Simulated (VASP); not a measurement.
# LiPd3 (Pm-3m) in VASP: single point with PBEsol

Aim: the single point of LiPd3 with PBEsol.

All numbers are computed with VASP 6.6.1; they aren't measurements. Logs are shortened: lines on timing, memory, paths and dates and some standing lists are left out, and cuts for length are marked.

## 1. The cell of the first run

It takes space group Pm-3m (No. 221, cubic). The conventional cell has a = 3.850 Å, b = 3.850 Å, c = 3.850 Å, α = 90.00°, β = 90.00°, γ = 90.00°. Li (site symmetry m-3m) has 12 Pd at 2.72 Å within 3.6 Å. Pd (site symmetry 4/mmm) has 4 Li at 2.72 Å and 8 Pd at 2.72 Å within 3.6 Å.

## 2. Single point, PBEsol

File INCAR:

```
  PREC = Accurate
  ENCUT = 750
  EDIFF = 1E-6
  ISMEAR = 0
  SIGMA = 0.1
  LREAL = False
  LASPH = True
  NELM = 120
  ALGO = Normal
  ISIF = 2
  LWAVE = False
  LCHARG = True
  GGA = PS
  LELF = True
  LVHAR = True
  NBANDS = 24
  GGA_COMPAT = False
```

File KPOINTS:

```
Automatic mesh
0
Gamma
  6 6 6
```

File POSCAR:

```
LiPd3
1.0
    3.8499970000      0.0000000000      0.0000000000
    0.0000000000      3.8499970000      0.0000000000
    0.0000000000      0.0000000000      3.8499970000
Li Pd
1 3
Direct
    0.0000000000      0.0000000000      0.0000000000
    0.0000000000      0.5000000000      0.5000000000
    0.5000000000      0.0000000000      0.5000000000
    0.5000000000      0.5000000000      0.0000000000
```

Potentials or basis: VASP PAW PBE potentials, release 64 (Li_sv, Pd).

Started as:

```bash
$ cat potpaw_PBE.64/Li_sv/POTCAR potpaw_PBE.64/Pd/POTCAR > POTCAR
$ mpirun -np 1 vasp_std > vasp.out
```

OUTCAR:

```text
PREC = Accurate
   ENCUT = 750
   EDIFF = 1E-6
   ISMEAR = 0
   LREAL = False
   LASPH = True
   NELM = 120
   ISIF = 2
   GGA = PS

 ion  position               nearest neighbor table
   1  0.000  0.000  0.000-   2 2.72   3 2.72   4 2.72   2 2.72   3 2.72   2 2.72   4 2.72   2 2.72
                             3 2.72   4 2.72   3 2.72   4 2.72
   2  0.000  0.500  0.500-   1 2.72   3 2.72   4 2.72   1 2.72   4 2.72   1 2.72   3 2.72   1 2.72
                             3 2.72   4 2.72   4 2.72   3 2.72
   3  0.500  0.000  0.500-   1 2.72   2 2.72   4 2.72   1 2.72   4 2.72   2 2.72   4 2.72   4 2.72
                             1 2.72   2 2.72   1 2.72   2 2.72
   4  0.500  0.500  0.000-   1 2.72   2 2.72   3 2.72   2 2.72   3 2.72   1 2.72   3 2.72   3 2.72
                             1 2.72   2 2.72   2 2.72   1 2.72

  LATTYP: Found a simple cubic cell.
 ALAT       =     3.8499970000

  Lattice vectors:

 A1 = (   3.8499970000,   0.0000000000,   0.0000000000)
 A2 = (   0.0000000000,   3.8499970000,   0.0000000000)
 A3 = (   0.0000000000,   0.0000000000,   3.8499970000)

Analysis of symmetry for initial positions (statically):
=====================================================================
 Subroutine PRICEL returns:
 Original cell was already a primitive cell.

 Routine SETGRP: Setting up the symmetry group for a
 simple cubic supercell.

 Subroutine GETGRP returns: Found 48 space group operations
 (whereof 48 operations were pure point group operations)
 out of a pool of 48 trial point group operations.

The static configuration has the point symmetry O_h .

Analysis of symmetry for dynamics (positions and initial velocities):
=====================================================================
 Subroutine PRICEL returns:
 Original cell was already a primitive cell.

 Routine SETGRP: Setting up the symmetry group for a
 simple cubic supercell.

 Subroutine GETGRP returns: Found 48 space group operations
 (whereof 48 operations were pure point group operations)
 out of a pool of 48 trial point group operations.

The dynamic configuration has the point symmetry O_h .

 Subroutine INISYM returns: Found 48 space group operations
 (whereof 48 operations are pure point group operations),
 and found     1 'primitive' translations

----------------------------------------------------------------------------------------

                                     Primitive cell

  volume of cell :      57.0665

[... 86 lines left out ...]
   NELM   =    120;   NELMIN=  2; NELMDL= -5     # of ELM steps
   EDIFF  = 0.1E-05   stopping-criterion for ELM
   LREAL  =      F    real-space projection
   EDIFFG = 0.1E-04   stopping-criterion for IOM
   NSW    =      0    number of steps for IOM
   IBRION =     -1    ionic relax: 0-MD 1-quasi-New 2-CG
   NFREE  =      0    steps in history (QN), initial steepest desc. (CG)
   ISIF   =      2    stress and relaxation
   ISYM   =      2    0-nonsym 1-usesym 2-fastsym
   POTIM  = 0.5000    time-step for ionic-motion
   TEBEG  =    0.0;   TEEND  =   0.0 temperature during run
   PSTRESS=    0.0 pullay stress
   NELECT =      33.0000    total number of electrons
   NUPDOWN=      -1.0000    fix difference up-down
   EMIN   =  10.00;   EMAX   =-10.00  energy-range for DOS
   EFERMI =   0.00;   METHOD = LEGACY
   ISMEAR =     0;   SIGMA  =   0.10  broadening in eV -4-tet -1-fermi 0-gaus
   EFERMI_NEDOS =   21; number of points for ismear=-14 and -15
   IALGO  =     38    algorithm
   IMIX   =      4    mixing-type and parameters
     AMIX     =   0.40;   BMIX     =  1.00
     AMIX_MAG =   1.60;   BMIX_MAG =  1.00
  volume/ion in A,a.u.               =      14.27        96.28
  Fermi-wavevector in a.u.,A,eV,Ry     =   1.363910  2.577416 25.310249  1.860251
  Thomas-Fermi vector in A             =   2.490272
   LORBIT       =      0    0 simple, 1 ext, 2 COOP (PROOUT), +10 PAW based schemes
   GGA     = PS    functional components
   LHFCALC =     F    Hartree Fock is set to
   AEXX    =    0.0000 exact exchange contribution
   IVDW    =     0    specifies the selected vdW correction
   LEPSILON=     F    determine dielectric tensor
   LRPA    =     F    only Hartree local field effects (RPA)
 non-spin polarized calculation
 Gauss-broadening in eV      SIGMA  =   0.10
  energy-cutoff  :      750.00
  volume of cell :       57.07
 maximum number of plane-waves:      2688
 NGX is ok and might be reduce to    36
   NGX = 17   NGY = 17   NGZ = 17

 number of electron      33.0000000 magnetization

 Free energy of the ion-electron system (eV)
  ---------------------------------------------------
  ext. energy  EPLUGINS =         0.00000000
  ---------------------------------------------------
  free energy    TOTEN  =       -20.78479234 eV

  energy without entropy =      -20.76053730  energy(sigma->0) =      -20.77266482

 E-fermi :   7.6758     XC(G=0): -12.2451

 val. band max:        7.6385659217   @ k =   0.5000   0.1667   0.1667
 cond. band min:       7.7092641706   @ k =   0.5000   0.1667   0.0000
 fundamental gap:      0.0706982489
 Fermi energy:         7.6758430561

 k-point     1 :       0.0000    0.0000    0.0000
  band No.  band energies     occupation
      1     -36.3625      2.00000
      2       1.0954      2.00000
      3       2.4981      2.00000
      4       3.2142      2.00000
      5       3.2142      2.00000
      6       3.2142      2.00000
[... 529 lines left out ...]
     23      14.1211      0.00000
     24      17.2513      0.00000

------------------------ aborting loop because EDIFF is reached ----------------------------------------

  FORCE on cell =-STRESS in cart. coord.  units (eV):
  Direction    XX          YY          ZZ          XY          YZ          ZX
  --------------------------------------------------------------------------------------
  -------------------------------------------------------------------------------------
  Total       -1.2953153     -1.2953153     -1.2953153     -0.0000000      0.0000000      0.0000000
  in kB      -36.3667841    -36.3667841    -36.3667841     -0.0000000      0.0000000      0.0000000
  external PRESSURE =     -36.3667841 kB  Pullay stress =       0.0000000 kB

 VOLUME and BASIS-vectors are now :
 -----------------------------------------------------------------------------
  energy-cutoff  :      750.00
  volume of cell :       57.07
      direct lattice vectors                 reciprocal lattice vectors
     3.849997000  0.000000000  0.000000000     0.259740462  0.000000000  0.000000000
     0.000000000  3.849997000  0.000000000     0.000000000  0.259740462  0.000000000
     0.000000000  0.000000000  3.849997000     0.000000000  0.000000000  0.259740462

 POSITION                                       TOTAL-FORCE (eV/Angst)
 -----------------------------------------------------------------------------------
      0.00000      0.00000      0.00000         0.000000      0.000000      0.000000
      0.00000      1.92500      1.92500         0.000000      0.000000      0.000000
      1.92500      0.00000      1.92500         0.000000      0.000000      0.000000
      1.92500      1.92500      0.00000         0.000000      0.000000      0.000000
 -----------------------------------------------------------------------------------
    total drift:                                0.000000      0.000000      0.000000

  FREE ENERGIE OF THE ION-ELECTRON SYSTEM (eV)
  ---------------------------------------------------
  free  energy   TOTEN  =       -20.7847923386 eV

  energy  without entropy=      -20.7605373039  energy(sigma->0) =      -20.77266482
```

Run time: 25 s. Hardware: 1 thread of Intel Xeon 8481C, shared host; peak memory 0.22 GiB.

What came out:

| Item | Value |
| --- | --- |
| Free energy | -20.7848 eV |
| Pressure | -3.6 GPa |
| Band gap on the k mesh | zero (an odd number of electrons rules out a gap without spin polarisation) |

Caveat: the cell stands under tension; the PAW data sets were made with another functional, which shifts forces and pressure a little.

The gap in the log of VASP goes by the Fermi energy; the results here count the filled bands.